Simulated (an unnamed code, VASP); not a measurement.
## YSb in two plane-wave programs

Wanted: the spread between two codes on one cell, functional and k mesh.

Calculated with the unnamed code; plane waves, with VASP 6.6.1 beside it; relaxation of cell and atoms at r2SCAN with rVV10.

The database entry behind the starting cell differs from later determinations by our own check (about 0.5 % long), so it need not match the best structure at ambient conditions.

### 1. Starting point

It takes space group Fm-3m (No. 225, cubic). Conventional cell: a = 6.190 Å, b = 6.190 Å, c = 6.190 Å, α = 90.00°, β = 90.00°, γ = 90.00°. Nearest to Sb lie 6 Y at 3.10 Å. Nearest to Y lie 6 Sb at 3.10 Å. Farther neighbours are not listed.

Coordinates:

```cif
data_structure
_symmetry_space_group_name_H-M 'Fm-3m'
_symmetry_Int_Tables_number 225
_cell_length_a 6.1900
_cell_length_b 6.1900
_cell_length_c 6.1900
_cell_angle_alpha 90.000
_cell_angle_beta 90.000
_cell_angle_gamma 90.000
_cell_volume 237.18
loop_
_atom_site_label
_atom_site_type_symbol
_atom_site_symmetry_multiplicity
_atom_site_Wyckoff_symbol
_atom_site_fract_x
_atom_site_fract_y
_atom_site_fract_z
_atom_site_occupancy
Sb1 Sb 4 a 0.00000 0.00000 0.00000 1
Y1 Y 4 b 0.50000 0.00000 0.00000 1
```

### 2. VASP: relaxation of cell and atoms, r2SCAN with rVV10

The relaxed volume is the usual yardstick between codes: its relative difference is about their pressure difference at one cell divided by the bulk modulus.

Lines of VASP's logs that name or quote its potential files are left out.

Input file INCAR:

```
SYSTEM = YSb
PREC = Accurate
ENCUT = 450
EDIFF = 1E-06
NELM = 100
ISMEAR = 0
SIGMA = 0.03
LREAL = .FALSE.
ALGO = Normal
METAGGA = R2SCAN
LUSE_VDW = .TRUE.
IVDW_NL = 2
BPARAM = 11.95
CPARAM = 0.0093
LASPH = .TRUE.
LORBIT = 11
LWAVE = .FALSE.
LCHARG = .FALSE.
KPAR = 2
IBRION = 2
NSW = 50
ISIF = 3
EDIFFG = -0.01
```

Input file POSCAR:

```
YSb
1.0
    0.0000000000      3.0950000000      3.0950000000
    3.0950000000      0.0000000000      3.0950000000
    3.0950000000      3.0950000000      0.0000000000
Sb Y
1 1
Direct
    0.0000000000      0.0000000000      0.0000000000
    0.5000000000      0.5000000000      0.5000000000
```

Input file KPOINTS:

```
Automatic mesh
0
Gamma
6 6 6
0 0 0
```

PAW data sets: Sb and Y_sv (PBE family, release 64).

On the command line:

```console
$ mpirun -np 2 vasp_std
```

Numbers of over 12 decimals in the logs are rounded to 6 here.

The program printed:

```text
[banner, memory and clock lines left out]
running    2 mpi-ranks, on    1 nodes
 distrk:  each k-point on    1 cores,    2 groups
 distr:  one band on    1 cores,    1 groups

 POSCAR found type information on POSCAR SbY
 POSCAR found :  2 types and       2 ions
|                                                                             |
|               ----> ADVICE to this user running VASP <----                  |
|                                                                             |
|     You have switched on vdW-DFT.                                           |
|     This routine was written and supplied by Jiri Klimes. We recommend      |
|     that you carefully read and cite the following publications:            |
|       J. Klimes, D.R. Bowler, A. Michelides                                 |
|          J. Phys.: Cond Matt. 22 022201 (2010)                              |
|       J. Klimes, D.R. Bowler, A. Michelides                                 |
|          Phys. Rev. B. 83, 195131 (2011)                                    |
|     and references therein.                                                 |
|                                                                             |

|                                                                             |
|               ----> ADVICE to this user running VASP <----                  |
|                                                                             |
|     You enforced a specific xc type in the INCAR file but a different       |
|     [... a line on the potential file left out ...]
|     I HOPE YOU KNOW WHAT YOU ARE DOING!                                     |
|                                                                             |

 LDA part: xc-table for (None), standard interpolation
 POSCAR, INCAR and KPOINTS ok, starting setup
 FFT: planning ... GRIDC
 FFT: planning ... GRID_SOFT
 FFT: planning ... GRID
 WAVECAR not read
 entering main loop
       N       E                     dE             d eps       ncg     rms          rms(c)
Total rVV10 correction in eV:      0.3792031    20.3187246
Total rVV10 correction in eV:      0.3792031    20.3187246
DAV:   1     0.149551414372E+02    0.14955E+02   -0.69468E+03   384   0.107E+03
DAV:   2    -0.474070737540E+02   -0.62362E+02   -0.58005E+02   444   0.231E+02
DAV:   3    -0.523416814070E+02   -0.49346E+01   -0.48631E+01   728   0.450E+01
DAV:   4    -0.524716617807E+02   -0.12998E+00   -0.12963E+00   492   0.747E+00
DAV:   5    -0.524756361761E+02   -0.39744E-02   -0.39739E-02   572   0.114E+00    0.257E+01
Total rVV10 correction in eV:      0.3767537    20.3187248
Total rVV10 correction in eV:      0.3767537    20.3187248
DAV:   6    -0.485065993981E+02    0.39690E+01   -0.24874E+00   552   0.116E+01    0.175E+01
Total rVV10 correction in eV:      0.3802817    20.3187248
Total rVV10 correction in eV:      0.3802817    20.3187248
DAV:   7    -0.484797320348E+02    0.26867E-01   -0.20998E+00   480   0.896E+00    0.423E+00
Total rVV10 correction in eV:      0.3793571    20.3187247
Total rVV10 correction in eV:      0.3793571    20.3187247
DAV:   8    -0.484198691716E+02    0.59863E-01   -0.17449E-01   452   0.287E+00    0.159E+00
Total rVV10 correction in eV:      0.3791501    20.3187247
Total rVV10 correction in eV:      0.3791501    20.3187247
DAV:   9    -0.484087595806E+02    0.11110E-01   -0.71746E-02   476   0.172E+00    0.456E-01
Total rVV10 correction in eV:      0.3791510    20.3187247
Total rVV10 correction in eV:      0.3791510    20.3187247
DAV:  10    -0.484088272233E+02   -0.67643E-04   -0.14102E-03   496   0.316E-01    0.116E-01
Total rVV10 correction in eV:      0.3791801    20.3187247
Total rVV10 correction in eV:      0.3791801    20.3187247
DAV:  11    -0.484089397020E+02   -0.11248E-03   -0.15419E-04   536   0.122E-01    0.388E-02
Total rVV10 correction in eV:      0.3791708    20.3187247
Total rVV10 correction in eV:      0.3791708    20.3187247
DAV:  12    -0.484089349442E+02    0.47578E-05   -0.58036E-05   476   0.525E-02    0.137E-02
Total rVV10 correction in eV:      0.3791862    20.3187247
Total rVV10 correction in eV:      0.3791862    20.3187247
DAV:  13    -0.484089363726E+02   -0.14284E-05   -0.40761E-06   484   0.160E-02    0.307E-03
Total rVV10 correction in eV:      0.3791857    20.3187247
Total rVV10 correction in eV:      0.3791857    20.3187247
DAV:  14    -0.484089363015E+02    0.71081E-07   -0.24907E-07   288   0.413E-03
Total rVV10 correction in eV:      0.3791840    20.3187247
Total rVV10 correction in eV:      0.3791840    20.3187247
Total rVV10 correction in eV:      0.3791843    20.3187247
Total rVV10 correction in eV:      0.3791843    20.3187247
   1 F= -.48408936E+02 E0= -.48408936E+02  d E =-.484089E+02
 curvature:   0.00 expect dE= 0.000E+00 dE for cont linesearch  0.000E+00
 trial: gam= 0.00000 g(F)=  0.255E-60 g(S)=  0.111E-03 ort = 0.000E+00 (trialstep = 0.100E+01)
 search vector abs. value=  0.111E-03
 bond charge predicted
       N       E                     dE             d eps       ncg     rms          rms(c)
Total rVV10 correction in eV:      0.3791847    20.3187247
Total rVV10 correction in eV:      0.3791847    20.3187247
DAV:   1    -0.484094132263E+02   -0.47685E-03   -0.12079E-02   400   0.897E-01    0.148E-01
Total rVV10 correction in eV:      0.3795184    20.3187247
Total rVV10 correction in eV:      0.3795184    20.3187247
DAV:   2    -0.484091275539E+02    0.28567E-03   -0.15595E-03   468   0.321E-01    0.932E-02
Total rVV10 correction in eV:      0.3798176    20.3187247
Total rVV10 correction in eV:      0.3798176    20.3187247
DAV:   3    -0.484089428371E+02    0.18472E-03   -0.95624E-04   604   0.206E-01    0.109E-01
Total rVV10 correction in eV:      0.3797883    20.3187247
Total rVV10 correction in eV:      0.3797883    20.3187247
DAV:   4    -0.484089395715E+02    0.32656E-05   -0.52142E-05   512   0.630E-02    0.650E-02
Total rVV10 correction in eV:      0.3798363    20.3187247
Total rVV10 correction in eV:      0.3798363    20.3187247
DAV:   5    -0.484089468048E+02   -0.72332E-05   -0.29305E-05   720   0.253E-02    0.670E-03
Total rVV10 correction in eV:      0.3798376    20.3187247
Total rVV10 correction in eV:      0.3798376    20.3187247
DAV:   6    -0.484089461073E+02    0.69745E-06   -0.15909E-06   384   0.103E-02
Total rVV10 correction in eV:      0.3798416    20.3187247
Total rVV10 correction in eV:      0.3798416    20.3187247
Total rVV10 correction in eV:      0.3798417    20.3187247
Total rVV10 correction in eV:      0.3798417    20.3187247
   2 F= -.48408946E+02 E0= -.48408946E+02  d E =-.980579E-05
 trial-energy change:   -0.000010  1 .order   -0.000012   -0.000111    0.000087
 step:   0.5601(harm=  0.5601)  dis= 0.00000  next Energy=   -48.408967 (dE=-0.310E-04)
 bond charge predicted
       N       E                     dE             d eps       ncg     rms          rms(c)
Total rVV10 correction in eV:      0.3798417    20.3187247
Total rVV10 correction in eV:      0.3798417    20.3187247
DAV:   1    -0.484090574694E+02   -0.11066E-03   -0.23746E-03   408   0.396E-01    0.675E-02
Total rVV10 correction in eV:      0.3796944    20.3187247
Total rVV10 correction in eV:      0.3796944    20.3187247
DAV:   2    -0.484089982443E+02    0.59225E-04   -0.30723E-04   468   0.144E-01    0.416E-02
Total rVV10 correction in eV:      0.3795616    20.3187247
Total rVV10 correction in eV:      0.3795616    20.3187247
DAV:   3    -0.484089610590E+02    0.37185E-04   -0.18836E-04   608   0.925E-02    0.487E-02
Total rVV10 correction in eV:      0.3795766    20.3187247
Total rVV10 correction in eV:      0.3795766    20.3187247
DAV:   4    -0.484089611229E+02   -0.63876E-07   -0.11341E-05   524   0.290E-02    0.282E-02
Total rVV10 correction in eV:      0.3795546    20.3187247
Total rVV10 correction in eV:      0.3795546    20.3187247
DAV:   5    -0.484089641104E+02   -0.29876E-05   -0.58871E-06   632   0.108E-02    0.281E-03
Total rVV10 correction in eV:      0.3795546    20.3187247
Total rVV10 correction in eV:      0.3795546    20.3187247
DAV:   6    -0.484089642985E+02   -0.18802E-06   -0.56348E-07   224   0.499E-03
Total rVV10 correction in eV:      0.3795526    20.3187247
Total rVV10 correction in eV:      0.3795526    20.3187247
Total rVV10 correction in eV:      0.3795527    20.3187247
Total rVV10 correction in eV:      0.3795527    20.3187247
   3 F= -.48408964E+02 E0= -.48408964E+02  d E =-.279969E-04
 curvature:  -0.28 expect dE=-0.950E-07 dE for cont linesearch -0.950E-07
 trial: gam=-0.05229 g(F)=  0.267E-60 g(S)=  0.339E-06 ort = 0.613E-05 (trialstep = 0.912E+00)
 search vector abs. value=  0.114E-08
 reached required accuracy - stopping structural energy minimisation
```

Parts of OUTCAR (step 2):

```text
ion  position               nearest neighbor table
   1  0.000  0.000  0.000-   2 3.10   2 3.10   2 3.10   2 3.10   2 3.10   2 3.10
   2  0.500  0.500  0.500-   1 3.10   1 3.10   1 3.10   1 3.10   1 3.10   1 3.10

  LATTYP: Found a face centered cubic cell.
 ALAT       =     6.1900000000

 Subroutine GETGRP returns: Found 48 space group operations
 (whereof 48 operations were pure point group operations)

The static configuration has the point symmetry O_h .

 Found     16 irreducible k-points:

   k-points           NKPTS =     16   k-points in BZ     NKDIM =     16   number of bands    NBANDS=     12

   dimension x,y,z NGX =    30 NGY =   30 NGZ =   30
   dimension x,y,z NGXF=    60 NGYF=   60 NGZF=   60

   ENCUT  =  450.0 eV  33.07 Ry    5.75 a.u.   7.57  7.57  7.57*2*pi/ulx,y,z

   NELECT =      16.0000    total number of electrons

 k-points in reciprocal lattice and weights: Automatic mesh
   0.00000000  0.00000000  0.00000000       0.005
   0.16666667  0.00000000  0.00000000       0.037
   0.33333333  0.00000000  0.00000000       0.037
   0.50000000  0.00000000  0.00000000       0.019
   0.16666667  0.16666667  0.00000000       0.028
   0.33333333  0.16666667  0.00000000       0.111
   0.50000000  0.16666667  0.00000000       0.111
  -0.33333333  0.16666667  0.00000000       0.111
  -0.16666667  0.16666667  0.00000000       0.056
[...]
-0.33333333  0.33333333  0.16666667       0.111
  -0.33333333  0.50000000  0.16666667       0.056

 average (electrostatic) potential at core
       1 -91.3888       2 -40.1308

 E-fermi :   4.9998

 k-point     1 :       0.0000    0.0000    0.0000
  band No.  band energies     occupation
      1     -39.3478      2.00000
      2     -18.6458      2.00000
      3     -18.6458      2.00000
      4     -18.6458      2.00000
      5      -5.1724      2.00000
      6       5.7477      0.00000
      7       5.7477      0.00000
      8       5.7477      0.00000
      9       6.4093      0.00000
     10       6.4093      0.00000
    ...

 k-point     2 :       0.1667    0.0000    0.0000
  band No.  band energies     occupation
    ...
      4     -18.6468      2.00000
      5      -4.8766      2.00000
      6       3.8304      2.00000
      7       4.5423      2.00000
      8       4.5423      2.00000
      9       6.8000      0.00000
     10       6.8000      0.00000
     11       7.0084      0.00000
     12       8.5232      0.00000

 k-point     3 :       0.3333    0.0000    0.0000
  band No.  band energies     occupation
    ...
      4     -18.6489      2.00000
      5      -4.1454      2.00000
      6       1.7085      2.00000
      7       3.5286      2.00000
      8       3.5286      2.00000
      9       7.5377      0.00000
     10       7.6474      0.00000
     11       7.6474      0.00000
     12      10.5815      0.00000

  Total        0.0021656      0.0021656      0.0021656      0.0000000     -0.0000000      0.0000000
  in kB        0.0584226      0.0584226      0.0584226      0.0000000     -0.0000000      0.0000000
  external PRESSURE =       0.0584226 kB  Pullay stress =       0.0000000 kB

  energy-cutoff  :      450.00
  volume of cell :       59.39
      direct lattice vectors                 reciprocal lattice vectors
    -0.000000000  3.096635801  3.096635801    -0.161465549  0.161465549  0.161465549
     3.096635801 -0.000000000  3.096635801     0.161465549 -0.161465549  0.161465549
     3.096635801  3.096635801 -0.000000000     0.161465549  0.161465549 -0.161465549

 POSITION                                       TOTAL-FORCE (eV/Angst)
 -----------------------------------------------------------------------------------
      0.00000      0.00000      0.00000        -0.000000     -0.000000     -0.000000
      3.09664      3.09664      3.09664         0.000000      0.000000      0.000000
 -----------------------------------------------------------------------------------
    total drift:                                0.000000     -0.000000      0.000000

  FREE ENERGIE OF THE ION-ELECTRON SYSTEM (eV)
  ---------------------------------------------------
  free  energy   TOTEN  =       -48.4089642985 eV

  energy  without entropy=      -48.4089642985  energy(sigma->0) =      -48.40896430

 reached required accuracy - stopping structural energy minimisation

 total charge
# of ion       s       p       d       f       tot
--------------------------------------------------
    1        1.092   1.493   0.012   0.000   2.597
    2        2.158   6.313   0.881   0.029   9.381
--------------------------------------------------
tot          3.249   7.807   0.893   0.029  11.978

[... 3 further parts left out ...]
```

The run keeps the 48 symmetry operations of its start, so it cannot find a distortion of lower symmetry.

[end of part 1 of 2]

[Lines on the potential files, build, host, timing and source positions are cut from VASP's logs without a mark.]

[Logs are printed without paths, hosts, clocks, repeated set-up lines and the standing remarks that a program may print on its own settings, such as how far it seeks lower states.]

[Hosts, paths, dates, database ids (printed as entryN), source tags and the programs' standing remarks are cut or masked in the printed files.]
